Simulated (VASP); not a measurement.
# PdAu3 (I4/mmm) in VASP: notebook

PdAu3 is run at these levels: PBEsol; tasks: single point.

All numbers are computed with VASP 6.6.1; they aren't measurements. Logs are shortened: lines on timing, memory, paths and dates and some standing lists are left out, and cuts for length are marked.

**1. The cell of the first run**

Symmetry: I4/mmm, No. 139, tetragonal system. Conventional cell: a = 4.132 Å, b = 4.132 Å, c = 8.058 Å, α = 90.00°, β = 90.00°, γ = 90.00°. Within 3.8 Å of Au (site symmetry 4/mmm) lie 8 Au at 2.89 Å and 4 Pd at 2.92 Å. Within 3.8 Å of Au (site symmetry -4m2) lie 8 Au at 2.89 to 2.92 Å and 4 Pd at 2.89 Å. Pd (site symmetry 4/mmm) has 12 Au at 2.89 to 2.92 Å within 3.8 Å.

**2. Single point, PBEsol (17.20 Å³/atom)**

Contents of INCAR:

```
PREC = Accurate
ENCUT = 520
EDIFF = 1E-6
ISMEAR = -1
SIGMA = 0.05
LREAL = F
LASPH = T
NELM = 80
ALGO = Fast
ISIF = 2
LWAVE = F
LCHARG = F
GGA = PS
NBANDS = 30
```

Contents of KPOINTS:

```
Automatic mesh
0
Gamma
  9 9 9
```

Contents of POSCAR:

```
PdAu3
1.0
   -2.0661912974      2.0661912974      4.0291581871
    2.0661912974     -2.0661912974      4.0291581871
    2.0661912974      2.0661912974     -4.0291581871
Au Pd
3 1
Direct
    0.5000000000      0.5000000000      0.0000000000
    0.2500000000      0.7500000000      0.5000000000
    0.7500000000      0.2500000000      0.5000000000
    0.0000000000      0.0000000000      0.0000000000
```

Potentials or basis: VASP PAW PBE potentials, release 64 (Au, Pd).

Run with:

```console
$ cat potpaw_PBE.64/Au/POTCAR potpaw_PBE.64/Pd/POTCAR > POTCAR
$ mpirun -np 1 vasp_std > vasp.out
```

OUTCAR:

```text
PREC = Accurate
   ENCUT = 520
   EDIFF = 1E-6
   ISMEAR = -1
   LREAL = F
   LASPH = T
   NELM = 80
   ISIF = 2
   GGA = PS

 ion  position               nearest neighbor table
   1  0.500  0.500  0.000-   2 2.89   3 2.89   2 2.89   3 2.89   2 2.89   3 2.89   2 2.89   3 2.89
                             4 2.92   4 2.92   4 2.92   4 2.92
   2  0.250  0.750  0.500-   4 2.89   1 2.89   1 2.89   4 2.89   1 2.89   4 2.89   4 2.89   1 2.89
                             3 2.92   3 2.92   3 2.92   3 2.92
   3  0.750  0.250  0.500-   1 2.89   4 2.89   1 2.89   4 2.89   1 2.89   4 2.89   1 2.89   4 2.89
                             2 2.92   2 2.92   2 2.92   2 2.92
   4  0.000  0.000  0.000-   3 2.89   2 2.89   2 2.89   3 2.89   2 2.89   3 2.89   3 2.89   2 2.89
                             1 2.92   1 2.92   1 2.92   1 2.92

  LATTYP: Found a body centered tetragonal cell.
 ALAT       =     4.1323825948
 C/A-ratio  =     1.9500412146

  Lattice vectors:

 A1 = (  -2.0661912974,   2.0661912974,   4.0291581871)
 A2 = (   2.0661912974,  -2.0661912974,   4.0291581871)
 A3 = (   2.0661912974,   2.0661912974,  -4.0291581871)

Analysis of symmetry for initial positions (statically):
=====================================================================
 Subroutine PRICEL returns:
 Original cell was already a primitive cell.

 Routine SETGRP: Setting up the symmetry group for a
 body centered tetragonal supercell.

 Subroutine GETGRP returns: Found 16 space group operations
 (whereof 16 operations were pure point group operations)
 out of a pool of 16 trial point group operations.

The static configuration has the point symmetry D_4h.

Analysis of symmetry for dynamics (positions and initial velocities):
=====================================================================
 Subroutine PRICEL returns:
 Original cell was already a primitive cell.

 Routine SETGRP: Setting up the symmetry group for a
 body centered tetragonal supercell.

 Subroutine GETGRP returns: Found 16 space group operations
 (whereof 16 operations were pure point group operations)
 out of a pool of 16 trial point group operations.

The dynamic configuration has the point symmetry D_4h.

 Subroutine INISYM returns: Found 16 space group operations
 (whereof 16 operations are pure point group operations),
 and found     1 'primitive' translations

----------------------------------------------------------------------------------------

                                     Primitive cell

[... 95 lines left out ...]
   LREAL  =      F    real-space projection
   EDIFFG = 0.1E-04   stopping-criterion for IOM
   NSW    =      0    number of steps for IOM
   IBRION =     -1    ionic relax: 0-MD 1-quasi-New 2-CG
   NFREE  =      0    steps in history (QN), initial steepest desc. (CG)
   ISIF   =      2    stress and relaxation
   ISYM   =      2    0-nonsym 1-usesym 2-fastsym
   POTIM  = 0.5000    time-step for ionic-motion
   TEBEG  =    0.0;   TEEND  =   0.0 temperature during run
   PSTRESS=    0.0 pullay stress
   NELECT =      43.0000    total number of electrons
   NUPDOWN=      -1.0000    fix difference up-down
   EMIN   =  10.00;   EMAX   =-10.00  energy-range for DOS
   EFERMI =   0.00;   METHOD = LEGACY
   ISMEAR =    -1;   SIGMA  =   0.05  broadening in eV -4-tet -1-fermi 0-gaus
   EFERMI_NEDOS =   21; number of points for ismear=-14 and -15
   IALGO  =     68    algorithm
   IMIX   =      4    mixing-type and parameters
     AMIX     =   0.40;   BMIX     =  1.00
     AMIX_MAG =   1.60;   BMIX_MAG =  1.00
  volume/ion in A,a.u.               =      17.20       116.08
  Fermi-wavevector in a.u.,A,eV,Ry     =   1.399671  2.644994 26.654874  1.959078
  Thomas-Fermi vector in A             =   2.522707
   LORBIT       =      0    0 simple, 1 ext, 2 COOP (PROOUT), +10 PAW based schemes
   GGA     = PS    functional components
   LHFCALC =     F    Hartree Fock is set to
   AEXX    =    0.0000 exact exchange contribution
   IVDW    =     0    specifies the selected vdW correction
   LEPSILON=     F    determine dielectric tensor
   LRPA    =     F    only Hartree local field effects (RPA)
 non-spin polarized calculation
 RMM-DIIS sequential band-by-band and
  energy-cutoff  :      520.00
  volume of cell :       68.80
 maximum number of plane-waves:      1871
 NGX is ok and might be reduce to    40
   NGX = 19   NGY = 19   NGZ = 19

 number of electron      43.0000005 magnetization

 Free energy of the ion-electron system (eV)
  ---------------------------------------------------
  ext. energy  EPLUGINS =         0.00000000
  ---------------------------------------------------
  free energy    TOTEN  =       -17.96554346 eV

  energy without entropy =      -17.95387054  energy(sigma->0) =      -17.95970700

 E-fermi :   8.4359     XC(G=0): -12.7294

 val. band max:        8.4319828336   @ k =  -0.4444  -0.4444   0.1111
 cond. band min:       8.4518116520   @ k =  -0.4444   0.4444   0.3333
 fundamental gap:      0.0198288184
 Fermi energy:         8.4358663996

 k-point     1 :       0.0000    0.0000    0.0000
  band No.  band energies     occupation
      1      -0.3643      2.00000
      2       2.2965      2.00000
      3       2.5290      2.00000
      4       3.0394      2.00000
      5       3.6653      2.00000
      6       3.8112      2.00000
[... 781 lines left out ...]
     29      19.7866      0.00000
     30      20.2111      0.00000

 [... further k-points ...]

------------------------ aborting loop because EDIFF is reached ----------------------------------------

  FORCE on cell =-STRESS in cart. coord.  units (eV):
  Direction    XX          YY          ZZ          XY          YZ          ZX
  --------------------------------------------------------------------------------------
  -------------------------------------------------------------------------------------
  Total       -3.5859399     -3.5859399     -3.5934674      0.0000000     -0.0000000      0.0000000
  in kB      -83.5022588    -83.5022588    -83.6775433      0.0000000     -0.0000000      0.0000000
  external PRESSURE =     -83.5606870 kB  Pullay stress =       0.0000000 kB

 VOLUME and BASIS-vectors are now :
 -----------------------------------------------------------------------------
  energy-cutoff  :      520.00
  volume of cell :       68.80
      direct lattice vectors                 reciprocal lattice vectors
    -2.066191297  2.066191297  4.029158187     0.000000000  0.241991146  0.124095401
     2.066191297 -2.066191297  4.029158187     0.241991146  0.000000000  0.124095401
     2.066191297  2.066191297 -4.029158187     0.241991146  0.241991146  0.000000000

 POSITION                                       TOTAL-FORCE (eV/Angst)
 -----------------------------------------------------------------------------------
      0.00000      0.00000      4.02916        -0.000000      0.000000     -0.000000
      2.06619     -0.00000      2.01458         0.000000      0.000000     -0.000000
     -0.00000      2.06619      2.01458        -0.000000     -0.000000      0.000000
      0.00000      0.00000      0.00000        -0.000000      0.000000     -0.000000
 -----------------------------------------------------------------------------------
    total drift:                               -0.000000     -0.000000      0.000000

  FREE ENERGIE OF THE ION-ELECTRON SYSTEM (eV)
  ---------------------------------------------------
  free  energy   TOTEN  =       -17.9655434608 eV

  energy  without entropy=      -17.9538705391  energy(sigma->0) =      -17.95970700
```

OSZICAR:

```text
N       E                     dE             d eps       ncg     rms          rms(c)
DAV:   1     0.276247638604E+03    0.27625E+03   -0.21384E+04  4500   0.136E+03
DAV:   2    -0.124989011724E+02   -0.28875E+03   -0.27456E+03  4902   0.314E+02
DAV:   3    -0.195637807623E+02   -0.70649E+01   -0.69944E+01  5168   0.503E+01
DAV:   4    -0.196168324319E+02   -0.53052E-01   -0.53042E-01  4926   0.455E+00
DAV:   5    -0.196176542560E+02   -0.82182E-03   -0.82182E-03  5184   0.590E-01    0.159E+01
RMM:   6    -0.182716633278E+02    0.13460E+01   -0.42629E+00  4501   0.117E+01    0.121E+01
RMM:   7    -0.181162109684E+02    0.15545E+00   -0.11034E+00  4504   0.589E+00    0.670E+00
RMM:   8    -0.179716941791E+02    0.14452E+00   -0.20892E-01  4601   0.259E+00    0.338E+00
RMM:   9    -0.179673759509E+02    0.43182E-02   -0.13153E-02  4811   0.592E-01    0.395E-01
RMM:  10    -0.179655597692E+02    0.18162E-02   -0.34249E-03  4743   0.317E-01    0.812E-02
RMM:  11    -0.179655419626E+02    0.17807E-04   -0.27325E-04  4933   0.982E-02    0.359E-02
RMM:  12    -0.179655426096E+02   -0.64702E-06   -0.53683E-05  4938   0.402E-02    0.126E-02
RMM:  13    -0.179655431421E+02   -0.53252E-06   -0.12758E-05  4711   0.183E-02    0.818E-03
RMM:  14    -0.179655434608E+02   -0.31875E-06   -0.31078E-06  3561   0.945E-03
   1 F= -.17965543E+02 E0= -.17959707E+02  d E =-.116729E-01
```

Wall time 2.4 min (1 thread of AMD EPYC 9R45 (Zen 5), shared host); peak memory 0.3 GiB.

Results:

```
Free energy            : -17.9655 eV
Pressure               : -8.4 GPa
Band gap on the k mesh : zero (an odd number of electrons rules out a gap without spin polarisation)
```

Levels at points of the mesh, in eV from the Fermi level:
```
           k point  band 19  band 20  band 21  band 22  band 23  band 24
(0.00, 0.00, 0.00)    -0.71    -0.71    -0.42     2.05     4.91     5.71
```

Caveat: the cell stands under tension; the PAW data sets were made with another functional, which shifts forces and pressure a little; spin-orbit coupling is left out, which moves the levels of the heavy elements.

**3. Single point, PBEsol (17.54 Å³/atom)**

This run uses another cell than the first one, of 17.54 Å³/atom.

Changes to INCAR since step 2:

```diff
@@ -7,3 +7,3 @@
 LASPH = T
-NELM = 80
+NELM = 60
 ALGO = Fast
```

Contents of KPOINTS:

```
regular mesh
0
Gamma
  9 9 9
```

Contents of POSCAR:

```
PdAu3
1.0
   -2.0796084999      2.0796084999      4.0553222851
    2.0796084999     -2.0796084999      4.0553222851
    2.0796084999      2.0796084999     -4.0553222851
Au Pd
3 1
Direct
    0.5000000000      0.5000000000      0.0000000000
    0.2500000000      0.7500000000      0.5000000000
    0.7500000000      0.2500000000      0.5000000000
    0.0000000000      0.0000000000      0.0000000000
```

Potentials or basis: VASP PAW PBE potentials, release 64 (Au, Pd).

Run with:

```console
$ cat potpaw_PBE.64/Au/POTCAR potpaw_PBE.64/Pd/POTCAR > POTCAR
$ mpirun -np 1 vasp_std > vasp.out
```

Run time: 2.4 min. Hardware: 1 thread of AMD EPYC 9R45 (Zen 5), shared host; peak memory 0.3 GiB.

Results (log left out):

- Free energy: -17.8855 eV
- Pressure: -10.8 GPa
- Band gap on the k mesh: zero (an odd number of electrons rules out a gap without spin polarisation)

Levels at points of the mesh, in eV from the Fermi level:
```csv
k point,band 19,band 20,band 21,band 22,band 23,band 24
"(0.00, 0.00, 0.00)",-0.71,-0.71,-0.42,2.09,4.80,5.58
```

Caveat: the cell stands under tension; the PAW data sets were made with another functional, which shifts forces and pressure a little; spin-orbit coupling is left out, which moves the levels of the heavy elements.
